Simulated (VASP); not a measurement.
# LiRh (P-6m2) in VASP: notebook, part 2 of 2

VASP 6.6.1. Earlier steps stand in the parts before.

## (5) Single point, PBEsol (biaxial strain in the a-b plane: -2.0 %)

INCAR

```
ALGO = Normal
EDIFF = 1E-6
ENCUT = 880
GGA = PS
GGA_COMPAT = False
ISIF = 2
ISMEAR = 0
LASPH = True
LCHARG = False
LREAL = False
LWAVE = False
NBANDS = 17
NELM = 120
PREC = Accurate
SIGMA = 0.1
```

KPOINTS

```
k-points
0
Gamma
  18 18 10
```

POSCAR

```
LiRh
1.0
    2.5731443010      0.0000000000      0.0000000000
   -1.2865721505      2.2284083323      0.0000000000
    0.0000000000      0.0000000000      4.3779079620
Li Rh
1 1
Direct
    0.0000000000      0.0000000000      0.5000000000
    0.6666666667      0.3333333333      0.0000000000
```

Potentials or basis: VASP PAW PBE potentials, release 64 (Li_sv, Rh_sv_GW).

On the command line:

```console
$ cat potpaw_PBE.64/Li_sv/POTCAR potpaw_PBE.64/Rh_sv_GW/POTCAR > POTCAR
$ mpirun -np 1 vasp_std > vasp.out
```

OUTCAR:

```text
EDIFF = 1E-6
   ENCUT = 880
   GGA = PS
   ISIF = 2
   ISMEAR = 0
   LASPH = True
   LREAL = False
   NELM = 120
   PREC = Accurate

 ion  position               nearest neighbor table
   1  0.000  0.000  0.500-
   2  0.667  0.333  0.000-

  LATTYP: Found a hexagonal cell.
 ALAT       =     2.5731443010
 C/A-ratio  =     1.7013845513

  Lattice vectors:

 A1 = (   2.5731443010,   0.0000000000,   0.0000000000)
 A2 = (  -1.2865721505,   2.2284083323,   0.0000000000)
 A3 = (   0.0000000000,   0.0000000000,   4.3779079620)

Analysis of symmetry for initial positions (statically):
=====================================================================
 Subroutine PRICEL returns:
 Original cell was already a primitive cell.

 Routine SETGRP: Setting up the symmetry group for a
 hexagonal supercell.

 Subroutine GETGRP returns: Found 12 space group operations
 (whereof 12 operations were pure point group operations)
 out of a pool of 24 trial point group operations.

The static configuration has the point symmetry D_3h.

Analysis of symmetry for dynamics (positions and initial velocities):
=====================================================================
 Subroutine PRICEL returns:
 Original cell was already a primitive cell.

 Routine SETGRP: Setting up the symmetry group for a
 hexagonal supercell.

 Subroutine GETGRP returns: Found 12 space group operations
 (whereof 12 operations were pure point group operations)
 out of a pool of 24 trial point group operations.

The dynamic configuration has the point symmetry D_3h.

 Subroutine INISYM returns: Found 12 space group operations
 (whereof 12 operations are pure point group operations),
 and found     1 'primitive' translations

----------------------------------------------------------------------------------------

                                     Primitive cell

  volume of cell :      25.1030

  direct lattice vectors                    reciprocal lattice vectors
     2.573144301  0.000000000  0.000000000     0.388629584  0.224375395  0.000000000
    -1.286572151  2.228408332  0.000000000     0.000000000  0.448750790  0.000000000
     0.000000000  0.000000000  4.377907962     0.000000000  0.000000000  0.228419603

  length of vectors
     2.573144301  2.573144301  4.377907962     0.448750790  0.448750790  0.228419603

  position of ions in fractional coordinates (direct lattice)
     0.000000000  0.000000000  0.500000000
     0.666666667  0.333333333  0.000000000

  ion indices of the primitive-cell ions
   primitive index   ion index
                 1           1
                 2           2

----------------------------------------------------------------------------------------

 KPOINTS: k-points

Automatic generation of k-mesh.
 Grid dimensions read from file:
 generate k-points for:   18   18   10

 Generating k-lattice:

  Cartesian coordinates                     Fractional coordinates (reciprocal lattice)
     0.021590532  0.012465300  0.000000000     0.055555556  0.000000000  0.000000000
     0.000000000  0.024930599  0.000000000     0.000000000  0.055555556  0.000000000
     0.000000000  0.000000000  0.022841960     0.000000000  0.000000000  0.100000000

  Length of vectors
     0.024930599  0.024930599  0.022841960

  Shift w.r.t. Gamma in fractional coordinates (k-lattice)
     0.000000000  0.000000000  0.000000000

 Subroutine IBZKPT returns following result:
 ===========================================

 Found    222 irreducible k-points:

 Following reciprocal coordinates:
            Coordinates               Weight
  0.000000  0.000000  0.000000      1.000000
  0.055556  0.000000  0.000000      6.000000
  0.111111  0.000000  0.000000      6.000000
  0.166667 -0.000000  0.000000      6.000000
  0.222222 -0.000000  0.000000      6.000000
  0.277778  0.000000  0.000000      6.000000
[... 16 lines left out ...]
  0.333333  0.111111  0.000000     12.000000
  0.388889  0.111111  0.000000     12.000000
 [... further k-points ...]
   k-points           NKPTS =    222   k-points in BZ     NKDIM =    222   number of bands    NBANDS=     17
   number of dos      NEDOS =    301   number of ions     NIONS =      2
   total plane-waves  NPLWV =  32928
   dimension x,y,z NGX =    28 NGY =   28 NGZ =   42
   dimension x,y,z NGXF=    56 NGYF=   56 NGZF=   84
   ions per type =               1   1
   NGX,Y,Z   is equivalent  to a cutoff of  18.09, 18.09, 15.95 a.u.
   NGXF,Y,Z  is equivalent  to a cutoff of  36.18, 36.18, 31.90 a.u.
 SYSTEM =  unknown system
   PREC   = accura    normal or accurate (medium, high low for compatibility)
   ISTART =      0    job   : 0-new  1-cont  2-samecut
   ICHARG =      2    charge: 1-file 2-atom 10-const
   ISPIN  =      1    spin polarized calculation?
   LNONCOLLINEAR =      F non collinear calculations
   LSORBIT =      F    spin-orbit coupling
   LASPH  =      T    aspherical Exc in radial PAW
   ENCUT  =  880.0 eV  64.68 Ry    8.04 a.u.   6.22  6.22 10.59*2*pi/ulx,y,z
   NELM   =    120;   NELMIN=  2; NELMDL= -5     # of ELM steps
   EDIFF  = 0.1E-05   stopping-criterion for ELM
   LREAL  =      F    real-space projection
   EDIFFG = 0.1E-04   stopping-criterion for IOM
   NSW    =      0    number of steps for IOM
   IBRION =     -1    ionic relax: 0-MD 1-quasi-New 2-CG
   NFREE  =      0    steps in history (QN), initial steepest desc. (CG)
   ISIF   =      2    stress and relaxation
   ISYM   =      2    0-nonsym 1-usesym 2-fastsym
   POTIM  = 0.5000    time-step for ionic-motion
   TEBEG  =    0.0;   TEEND  =   0.0 temperature during run
   PSTRESS=    0.0 pullay stress
   NELECT =      20.0000    total number of electrons
   NUPDOWN=      -1.0000    fix difference up-down
   EMIN   =  10.00;   EMAX   =-10.00  energy-range for DOS
   EFERMI =   0.00;   METHOD = LEGACY
   ISMEAR =     0;   SIGMA  =   0.10  broadening in eV -4-tet -1-fermi 0-gaus
   EFERMI_NEDOS =   21; number of points for ismear=-14 and -15
   IALGO  =     38    algorithm
   IMIX   =      4    mixing-type and parameters
     AMIX     =   0.40;   BMIX     =  1.00
     AMIX_MAG =   1.60;   BMIX_MAG =  1.00
  volume/ion in A,a.u.               =      12.55        84.70
  Fermi-wavevector in a.u.,A,eV,Ry     =   1.517666  2.867974 31.338452  2.303311
  Thomas-Fermi vector in A             =   2.626891
   LORBIT       =      0    0 simple, 1 ext, 2 COOP (PROOUT), +10 PAW based schemes
   GGA     = PS    functional components
   LHFCALC =     F    Hartree Fock is set to
   AEXX    =    0.0000 exact exchange contribution
   IVDW    =     0    specifies the selected vdW correction
   LEPSILON=     F    determine dielectric tensor
   LRPA    =     F    only Hartree local field effects (RPA)
 non-spin polarized calculation
 Gauss-broadening in eV      SIGMA  =   0.10
  energy-cutoff  :      880.00
  volume of cell :       25.10
 maximum number of plane-waves:      1509
 NGX is ok and might be reduce to    28
   NGX = 13   NGY = 13   NGZ = 21

 number of electron      19.9999999 magnetization

 Free energy of the ion-electron system (eV)
  ---------------------------------------------------
  ext. energy  EPLUGINS =         0.00000000
  ---------------------------------------------------
  free energy    TOTEN  =        -9.49741708 eV

  energy without entropy =       -9.49184502  energy(sigma->0) =       -9.49463105

 E-fermi :   6.6398     XC(G=0): -11.6871

 val. band max:        6.6352076372   @ k =   0.1111   0.1111   0.0000
 cond. band min:       6.6443240737   @ k =   0.0000   0.0000   0.1000
 fundamental gap:      0.0091164365
 Fermi energy:         6.6397903579

 k-point     1 :       0.0000    0.0000    0.0000
  band No.  band energies     occupation
      1     -71.5353      2.00000
      2     -39.2168      2.00000
      3     -39.0778      2.00000
      4     -39.0778      2.00000
      5     -38.0899      2.00000
      6       0.2682      2.00000
[... 9 lines left out ...]
     16      25.9505      0.00000
     17      26.7251      0.00000

 k-point     2 :       0.0556    0.0000    0.0000
  band No.  band energies     occupation
      1     -71.5313      2.00000
      2     -39.2129      2.00000
      3     -39.1052      2.00000
      4     -39.0842      2.00000
      5     -38.0872      2.00000
      6       0.3936      2.00000
[... 9 lines left out ...]
     16      25.4707      0.00000
     17      26.8563      0.00000
[... 421 lines left out ...]
 k-point    24 :       0.3889    0.1111    0.0000
  band No.  band energies     occupation
      1     -71.4022      2.00000
      2     -39.8965      2.00000
      3     -39.3442      2.00000
      4     -39.0874      2.00000
      5     -38.0028      2.00000
      6       1.6579      2.00000
[... 9 lines left out ...]
     16      19.6971      0.00000
     17      22.3863      0.00000

 [... further k-points ...]
[... 5 lines left out ...]
  --------------------------------------------------------------------------------------
  -------------------------------------------------------------------------------------
  Total        1.4990005      1.4990005     -0.2149120      0.0000000     -0.0000000      0.0000000
  in kB       95.6724341     95.6724341    -13.7165772      0.0000000     -0.0000000      0.0000000
  external PRESSURE =      59.2094303 kB  Pullay stress =       0.0000000 kB

 VOLUME and BASIS-vectors are now :
 -----------------------------------------------------------------------------
  energy-cutoff  :      880.00
  volume of cell :       25.10
      direct lattice vectors                 reciprocal lattice vectors
     2.573144301  0.000000000  0.000000000     0.388629584  0.224375395  0.000000000
    -1.286572151  2.228408332  0.000000000     0.000000000  0.448750790  0.000000000
     0.000000000  0.000000000  4.377907962     0.000000000  0.000000000  0.228419603

 POSITION                                       TOTAL-FORCE (eV/Angst)
 -----------------------------------------------------------------------------------
      0.00000      0.00000      2.18895        -0.000000      0.000000      0.000000
      1.28657      0.74280      0.00000         0.000000     -0.000000      0.000000
 -----------------------------------------------------------------------------------
    total drift:                               -0.000000      0.000000      0.000000

  FREE ENERGIE OF THE ION-ELECTRON SYSTEM (eV)
  ---------------------------------------------------
  free  energy   TOTEN  =        -9.4974170812 eV

  energy  without entropy=       -9.4918450239  energy(sigma->0) =       -9.49463105
```

OSZICAR:

```text
N       E                     dE             d eps       ncg     rms          rms(c)
DAV:   1     0.349105136383E+03    0.34911E+03   -0.15727E+04  7556   0.198E+03
DAV:   2     0.197656584461E+02   -0.32934E+03   -0.31421E+03  7614   0.701E+02
DAV:   3    -0.921354923822E+01   -0.28979E+02   -0.27935E+02 11140   0.177E+02
DAV:   4    -0.126470679157E+02   -0.34335E+01   -0.33975E+01 12854   0.547E+01
DAV:   5    -0.127211208491E+02   -0.74053E-01   -0.73958E-01 10641   0.736E+00    0.591E+01
DAV:   6    -0.104858915766E+02    0.22352E+01   -0.25306E+01 12890   0.660E+01    0.109E+01
DAV:   7    -0.956725196473E+01    0.91864E+00   -0.69027E+00 12795   0.370E+01    0.174E+01
DAV:   8    -0.952935237140E+01    0.37900E-01   -0.81672E-02 11193   0.309E+00    0.233E+00
DAV:   9    -0.949734115550E+01    0.32011E-01   -0.12954E-01 12372   0.544E+00    0.219E-01
DAV:  10    -0.949743082666E+01   -0.89671E-04   -0.21643E-03  8332   0.453E-01    0.894E-02
DAV:  11    -0.949741361547E+01    0.17211E-04   -0.25733E-04 13017   0.170E-01    0.351E-02
DAV:  12    -0.949741696092E+01   -0.33455E-05   -0.19989E-05  9201   0.375E-02    0.922E-03
DAV:  13    -0.949741708118E+01   -0.12025E-06   -0.12657E-06  9571   0.159E-02
   1 F= -.94974171E+01 E0= -.94946311E+01  d E =-.557206E-02
```

stdout:

```text
POSCAR found type information on POSCAR LiRh
 POSCAR found :  2 types and       2 ions
 scaLAPACK will be used
 -----------------------------------------------------------------------------
|                                                                             |
|                                                                             |
|     You enforced a specific xc type in the INCAR file but a different       |
|     I HOPE YOU KNOW WHAT YOU ARE DOING!                                     |
|                                                                             |
 -----------------------------------------------------------------------------

 LDA part: xc-table for (Slater+PW92), standard interpolation
 POSCAR, INCAR and KPOINTS ok, starting setup
 FFT: planning ... GRIDC
 FFT: planning ... GRID_SOFT
 FFT: planning ... GRID
 WAVECAR not read
 entering main loop
```

Wall time 3.8 min (1 thread of Intel Xeon Platinum 8259CL at 2.50GHz (Skylake/Cascade Lake), shared host); peak memory 0.38 GiB.

What came out:

| Property | Result |
| --- | --- |
| Free energy | -9.4974 eV |
| Pressure | 5.9 GPa |
| Band gap on the k mesh | zero (bands 10 and 11 overlap by 1.97 eV) |

Stress tensor (GPa, compression positive):
```
 9.57  0.00  0.00
 0.00  9.57  0.00
 0.00  0.00 -1.37
```

Caveat: the cell differs from its parent crystal (biaxial strain in the a-b plane: -2.0 %); the stress differs along the axes, from -1 to 10 GPa; the PAW data sets were made with another functional, which shifts forces and pressure a little.

## (6) Overview

| cell | gap on the mesh (eV) | pressure (GPa) |
| --- | --- | --- |
| a = 2.731, b = 2.731, c = 4.222 Å, angles 90.0, 90.0, 120.0°, 2 atoms | none | -8.1 |
| a = 2.521, b = 2.521, c = 4.430 Å, angles 90.0, 90.0, 120.0°, 2 atoms | none | 13.6 |
| a = 2.553, b = 2.553, c = 4.026 Å, angles 90.0, 90.0, 120.0°, 2 atoms | none | 18.9 |
| a = 2.573, b = 2.573, c = 4.378 Å, angles 90.0, 90.0, 120.0°, 2 atoms | none | 5.9 |

Alike in all rows: task single point; level PBEsol; potentials or basis VASP PAW PBE potentials, release 64 (Li_sv, Rh_sv_GW); no spin polarisation; k mesh 18 × 18 × 10; cutoff (eV) 880; smearing gaussian 0.1 eV.

Caveats: the PAW data sets were made with another functional, which shifts forces and pressure a little; the stress differs along the axes, from -13 to 2 GPa (at least some runs); the stress differs along the axes, from -3 to 22 GPa (at least some runs); the cell stands under pressure (at least some runs); the stress differs along the axes, from -1 to 10 GPa (at least some runs).

Absolute energies hang on the potentials; compare differences alone.
